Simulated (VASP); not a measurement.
# Co3Ir (Pm-3m) in VASP: further runs, part 3 of 3

VASP 6.6.1. Earlier steps stand in the parts before.

### 5 Single point, PBEsol, collinear spin, ferromagnetic start

This run uses another cell than the first one, of 11.50 Å³/atom.

Input file INCAR:

```
SYSTEM = Co3Ir
PREC = Accurate
ENCUT = 520
EDIFF = 1E-6
ISMEAR = -1
SIGMA = 0.05
LREAL = .False.
LASPH = .True.
NELM = 150
ALGO = Normal
ISIF = 2
LWAVE = .False.
LCHARG = .False.
ISPIN = 2
MAGMOM = 0.6 2 2 2
LORBIT = 11
LMAXMIX = 4
GGA = PS
NBANDS = 30
```

Input file KPOINTS:

```
Automatic mesh
0
Gamma
  8 8 8
  0 0 0
```

Input file POSCAR:

```
Co3Ir
1.0
    3.5825610000      0.0000000000      0.0000000000
    0.0000000000      3.5825610000      0.0000000000
    0.0000000000      0.0000000000      3.5825610000
Ir Co
1 3
Direct
    0.0000000000      0.0000000000      0.0000000000
    0.5000000000      0.5000000000      0.0000000000
    0.5000000000      0.0000000000      0.5000000000
    0.0000000000      0.5000000000      0.5000000000
```

Potentials or basis: VASP PAW PBE potentials, release 64 (Ir, Co).

On the command line:

```bash
cat potpaw_PBE.64/Ir/POTCAR potpaw_PBE.64/Co/POTCAR > POTCAR
mpirun -np 1 vasp_std > vasp.out
```

OUTCAR:

```text
SYSTEM = Co3Ir
   PREC = Accurate
   ENCUT = 520
   EDIFF = 1E-6
   ISMEAR = -1
   LREAL = .False.
   LASPH = .True.
   NELM = 150
   ISIF = 2
   ISPIN = 2
   LORBIT = 11
   GGA = PS

 ion  position               nearest neighbor table
   1  0.000  0.000  0.000-   2 2.53   3 2.53   4 2.53   3 2.53   4 2.53   2 2.53   4 2.53   4 2.53
                             2 2.53   3 2.53   3 2.53   2 2.53
   2  0.500  0.500  0.000-   1 2.53   3 2.53   4 2.53   3 2.53   4 2.53   1 2.53   3 2.53   3 2.53
                             1 2.53   4 2.53   4 2.53   1 2.53
   3  0.500  0.000  0.500-   1 2.53   2 2.53   4 2.53   1 2.53   2 2.53   2 2.53   4 2.53   2 2.53
                             1 2.53   4 2.53   1 2.53   4 2.53
   4  0.000  0.500  0.500-   1 2.53   2 2.53   3 2.53   1 2.53   2 2.53   1 2.53   3 2.53   1 2.53
                             2 2.53   3 2.53   2 2.53   3 2.53

  LATTYP: Found a simple cubic cell.
 ALAT       =     3.5825610000

  Lattice vectors:

 A1 = (   3.5825610000,   0.0000000000,   0.0000000000)
 A2 = (   0.0000000000,   3.5825610000,   0.0000000000)
 A3 = (   0.0000000000,   0.0000000000,   3.5825610000)

Analysis of symmetry for initial positions (statically):
=====================================================================
[... 1794 lines left out ...]
  -------------------------------------------------------------------------------------
  Total       -0.9171270     -0.9171270     -0.9171270     -0.0000000     -0.0000000      0.0000000
  in kB      -31.9565040    -31.9565040    -31.9565040     -0.0000000     -0.0000000      0.0000000
  external PRESSURE =     -31.9565040 kB  Pullay stress =       0.0000000 kB

 VOLUME and BASIS-vectors are now :
 -----------------------------------------------------------------------------
  energy-cutoff  :      520.00
  volume of cell :       45.98
      direct lattice vectors                 reciprocal lattice vectors
     3.582561000  0.000000000  0.000000000     0.279129930  0.000000000  0.000000000
     0.000000000  3.582561000  0.000000000     0.000000000  0.279129930  0.000000000
     0.000000000  0.000000000  3.582561000     0.000000000  0.000000000  0.279129930

 POSITION                                       TOTAL-FORCE (eV/Angst)
 -----------------------------------------------------------------------------------
      0.00000      0.00000      0.00000         0.000000      0.000000      0.000000
      1.79128      1.79128      0.00000         0.000000      0.000000      0.000000
      1.79128      0.00000      1.79128         0.000000      0.000000      0.000000
      0.00000      1.79128      1.79128         0.000000      0.000000      0.000000
 -----------------------------------------------------------------------------------
    total drift:                                0.000000      0.000000      0.000000

  FREE ENERGIE OF THE ION-ELECTRON SYSTEM (eV)
  ---------------------------------------------------
  free  energy   TOTEN  =       -32.8445713246 eV

  energy  without entropy=      -32.7924582172  energy(sigma->0) =      -32.81851477

 total charge

# of ion       s       p       d       tot
------------------------------------------
    1        0.745   0.713   7.031   8.489
    2        0.480   0.552   7.275   8.307
    3        0.480   0.552   7.275   8.307
    4        0.480   0.552   7.275   8.307
--------------------------------------------------
tot          2.184   2.369  28.857  33.411

 magnetization (x)

# of ion       s       p       d       tot
------------------------------------------
    1       -0.012  -0.047   0.527   0.468
    2       -0.006  -0.020   1.463   1.436
    3       -0.006  -0.020   1.463   1.436
    4       -0.006  -0.020   1.463   1.436
--------------------------------------------------
tot         -0.032  -0.108   4.915   4.775
```

OSZICAR:

```text
N       E                     dE             d eps       ncg     rms          rms(c)
DAV:   1     0.262719958390E+03    0.26272E+03   -0.15553E+04  4248   0.151E+03
DAV:   2    -0.196526620981E+02   -0.28237E+03   -0.25989E+03  4206   0.329E+02
DAV:   3    -0.371731133934E+02   -0.17520E+02   -0.16387E+02  4638   0.106E+02
DAV:   4    -0.374602051938E+02   -0.28709E+00   -0.28658E+00  4856   0.132E+01
DAV:   5    -0.374713562458E+02   -0.11151E-01   -0.11150E-01  6132   0.200E+00    0.263E+01
DAV:   6    -0.416831111401E+02   -0.42118E+01   -0.36812E+01  4720   0.106E+02    0.329E+01
DAV:   7    -0.331518399598E+02    0.85313E+01   -0.39439E+01  5048   0.685E+01    0.657E+00
DAV:   8    -0.329233948840E+02    0.22845E+00   -0.11201E+00  4774   0.102E+01    0.359E+00
DAV:   9    -0.328664971311E+02    0.56898E-01   -0.10597E-01  5268   0.284E+00    0.203E+00
DAV:  10    -0.328407225897E+02    0.25775E-01   -0.35728E-02  6942   0.263E+00    0.543E-01
DAV:  11    -0.328423681039E+02   -0.16455E-02   -0.78543E-03  4506   0.824E-01    0.420E-01
DAV:  12    -0.328434932989E+02   -0.11252E-02   -0.54247E-04  5828   0.333E-01    0.303E-01
DAV:  13    -0.328443547724E+02   -0.86147E-03   -0.97237E-04  5692   0.466E-01    0.192E-01
DAV:  14    -0.328445854126E+02   -0.23064E-03   -0.11469E-03  6024   0.460E-01    0.878E-02
DAV:  15    -0.328445726764E+02    0.12736E-04   -0.15137E-04  4730   0.119E-01    0.343E-02
DAV:  16    -0.328445711244E+02    0.15520E-05   -0.56885E-06  5054   0.309E-02    0.254E-02
DAV:  17    -0.328445713246E+02   -0.20017E-06   -0.68522E-06  4326   0.439E-02
   1 F= -.32844571E+02 E0= -.32818515E+02  d E =-.521131E-01  mag=     4.7709
```

Wall time 88 s (1 thread of AMD EPYC 7R13 (Zen 3), shared host); peak memory 0.19 GiB.

What came out:

| Quantity | Value |
| --- | --- |
| Free energy | -32.8446 eV |
| Pressure | -3.2 GPa |
| Net moment | 4.77 μB per cell |
| Site moments | Ir +0.47; Co +1.44 μB |
| Valence electrons inside the program's atomic spheres | Ir 8.49; Co 8.31 |

Levels at points of the mesh, in eV from the Fermi level:
Spin up:
| k point | band 17 | band 18 | band 19 | band 20 | band 21 | band 22 | band 23 | band 24 |
| --- | --- | --- | --- | --- | --- | --- | --- | --- |
| (0.00, 0.00, 0.00) | 0.09 | 0.09 | 0.86 | 0.86 | 0.86 | 2.39 | 2.39 | 2.39 |
| (0.50, 0.00, 0.00) | -1.48 | -1.15 | -1.13 | -0.56 | -0.53 | 0.80 | 7.98 | 7.98 |
| (0.50, 0.50, 0.00) | -1.61 | -1.51 | -1.08 | -1.08 | 0.95 | 0.95 | 1.92 | 3.04 |
| (0.50, 0.50, 0.50) | -0.24 | -0.24 | -0.24 | 0.03 | 0.03 | 0.03 | 0.26 | 0.26 |
Spin down:
| k point | band 12 | band 13 | band 14 | band 15 | band 16 | band 17 | band 18 | band 19 | band 20 | band 21 |
| --- | --- | --- | --- | --- | --- | --- | --- | --- | --- | --- |
| (0.00, 0.00, 0.00) | 0.08 | 0.87 | 1.13 | 1.13 | 1.13 | 1.37 | 1.37 | 1.83 | 1.83 | 1.83 |
| (0.50, 0.00, 0.00) | -0.85 | -0.36 | -0.36 | -0.29 | -0.29 | -0.18 | -0.07 | 0.46 | 0.76 | 1.13 |
| (0.50, 0.50, 0.00) | -1.81 | -1.28 | -0.53 | -0.49 | -0.49 | -0.28 | 0.05 | 0.11 | 0.11 | 2.25 |
| (0.50, 0.50, 0.50) | -1.28 | -0.49 | -0.17 | -0.17 | -0.17 | 0.91 | 0.91 | 0.91 | 1.27 | 1.27 |

Caveat: the cell stands under tension; the PAW data sets were made with another functional, which shifts forces and pressure a little; spin-orbit coupling is left out, which moves the levels of the heavy elements.

### 6 Single point, LDA, collinear spin, ferromagnetic start

This run uses another cell than the first one, of 11.50 Å³/atom.

INCAR, as its differences from that of step 5:

```diff
@@ -9,3 +9,3 @@
 NELM = 150
-ALGO = Normal
+ALGO = Fast
 ISIF = 2
@@ -17,3 +17,3 @@
 LMAXMIX = 4
-GGA = PS
+GGA = CA
 NBANDS = 30
```

KPOINTS is that of step 5.

POSCAR is that of step 5.

Potentials or basis: VASP PAW LDA potentials, release 64 (Ir, Co).

On the command line:

```bash
cat potpaw_LDA.64/Ir/POTCAR potpaw_LDA.64/Co/POTCAR > POTCAR
mpirun -np 1 vasp_std > vasp.out
```

OUTCAR:

```text
SYSTEM = Co3Ir
   PREC = Accurate
   ENCUT = 520
   EDIFF = 1E-6
   ISMEAR = -1
   LREAL = .False.
   LASPH = .True.
   NELM = 150
   ISIF = 2
   ISPIN = 2
   LORBIT = 11
   GGA = CA

 ion  position               nearest neighbor table
   1  0.000  0.000  0.000-   2 2.53   3 2.53   4 2.53   3 2.53   4 2.53   2 2.53   4 2.53   4 2.53
                             2 2.53   3 2.53   3 2.53   2 2.53
   2  0.500  0.500  0.000-   1 2.53   3 2.53   4 2.53   3 2.53   4 2.53   1 2.53   3 2.53   3 2.53
                             1 2.53   4 2.53   4 2.53   1 2.53
   3  0.500  0.000  0.500-   1 2.53   2 2.53   4 2.53   1 2.53   2 2.53   2 2.53   4 2.53   2 2.53
                             1 2.53   4 2.53   1 2.53   4 2.53
   4  0.000  0.500  0.500-   1 2.53   2 2.53   3 2.53   1 2.53   2 2.53   1 2.53   3 2.53   1 2.53
                             2 2.53   3 2.53   2 2.53   3 2.53

  LATTYP: Found a simple cubic cell.
[... 1820 lines left out ...]
 -----------------------------------------------------------------------------------
      0.00000      0.00000      0.00000         0.000000      0.000000      0.000000
      1.79128      1.79128      0.00000         0.000000      0.000000      0.000000
      1.79128      0.00000      1.79128         0.000000      0.000000      0.000000
      0.00000      1.79128      1.79128         0.000000      0.000000      0.000000
 -----------------------------------------------------------------------------------
    total drift:                                0.000000      0.000000      0.000000

  FREE ENERGIE OF THE ION-ELECTRON SYSTEM (eV)
  ---------------------------------------------------
  free  energy   TOTEN  =       -34.5249388557 eV

  energy  without entropy=      -34.4692647113  energy(sigma->0) =      -34.49710178

 total charge

# of ion       s       p       d       tot
------------------------------------------
    1        0.751   0.707   7.006   8.464
    2        0.475   0.542   7.313   8.330
    3        0.475   0.542   7.313   8.330
    4        0.475   0.542   7.313   8.330
--------------------------------------------------
tot          2.178   2.333  28.944  33.455

 magnetization (x)

# of ion       s       p       d       tot
------------------------------------------
    1       -0.010  -0.031   0.223   0.181
    2       -0.006  -0.012   0.910   0.892
    3       -0.006  -0.012   0.910   0.892
    4       -0.006  -0.012   0.910   0.892
--------------------------------------------------
tot         -0.027  -0.068   2.954   2.858
```

OSZICAR:

```text
N       E                     dE             d eps       ncg     rms          rms(c)
DAV:   1     0.264873949266E+03    0.26487E+03   -0.15521E+04  4248   0.152E+03
DAV:   2    -0.203181582692E+02   -0.28519E+03   -0.26280E+03  4206   0.332E+02
DAV:   3    -0.384698831011E+02   -0.18152E+02   -0.16932E+02  4680   0.108E+02
DAV:   4    -0.387768333679E+02   -0.30695E+00   -0.30634E+00  4850   0.140E+01
DAV:   5    -0.387885346114E+02   -0.11701E-01   -0.11700E-01  6144   0.205E+00    0.254E+01
RMM:   6    -0.423578600746E+02   -0.35693E+01   -0.29477E+01  4616   0.546E+01    0.315E+01
RMM:   7    -0.349894816504E+02    0.73684E+01   -0.78323E+00  4313   0.270E+01    0.751E+00
RMM:   8    -0.345894907010E+02    0.39999E+00   -0.22831E-01  4637   0.389E+00    0.211E+00
RMM:   9    -0.345358771302E+02    0.53614E-01   -0.36487E-02  4990   0.139E+00    0.107E+00
RMM:  10    -0.345282742647E+02    0.76029E-02   -0.89195E-03  5472   0.522E-01    0.487E-01
RMM:  11    -0.345252037141E+02    0.30706E-02   -0.22593E-03  5327   0.324E-01    0.238E-01
RMM:  12    -0.345249936701E+02    0.21004E-03   -0.58385E-04  5730   0.127E-01    0.116E-01
RMM:  13    -0.345249405510E+02    0.53119E-04   -0.10521E-04  5551   0.679E-02    0.350E-02
RMM:  14    -0.345249396544E+02    0.89652E-06   -0.28283E-05  5850   0.252E-02    0.144E-02
RMM:  15    -0.345249388557E+02    0.79873E-06   -0.32466E-06  3739   0.112E-02
   1 F= -.34524939E+02 E0= -.34497102E+02  d E =-.556741E-01  mag=     2.8617
```

It took 69 s on 1 thread of AMD EPYC 7R13 (Zen 3), shared host; peak memory 0.16 GiB.

Results:

```yaml
Free_energy: -34.5249 eV
Pressure: -15.9 GPa
Net_moment: 2.86 μB per cell
Site_moments: Ir +0.18; Co +0.89 μB
Valence_electrons_inside_the_program's_atomic_spheres: Ir 8.46; Co 8.33
```

Caveat: the cell stands under tension; spin-orbit coupling is left out, which moves the levels of the heavy elements.

### 7 Summary

```csv
level,potentials or basis,cell,gap on the mesh (eV),pressure (GPa),moment (μB)
PBEsol,"VASP PAW PBE potentials, release 64 (Ir, Co)","a = 3.606 Å, 4 atoms",none,-7.1,5.11
PBEsol,"VASP PAW PBE potentials, release 64 (Ir, Co)","a = 3.630 Å, 4 atoms",none,-11.1,5.30
PBEsol,"VASP PAW PBE potentials, release 64 (Ir, Co)","a = 3.653 Å, 4 atoms",none,-15.0,5.41
PBEsol,"VASP PAW PBE potentials, release 64 (Ir, Co)","a = 3.583 Å, 4 atoms",none,-3.2,4.77
LDA,"VASP PAW LDA potentials, release 64 (Ir, Co)","a = 3.583 Å, 4 atoms",none,-15.9,2.86
```

Alike in all rows: task single point; spin collinear, ferromagnetic start; k mesh 8 × 8 × 8; cutoff (eV) 520; smearing fermi-dirac 0.05 eV.

Caveats: the cell stands under tension; spin-orbit coupling is left out, which moves the levels of the heavy elements; the PAW data sets were made with another functional, which shifts forces and pressure a little (at least some runs).

Absolute energies hang on the potentials; compare differences alone.
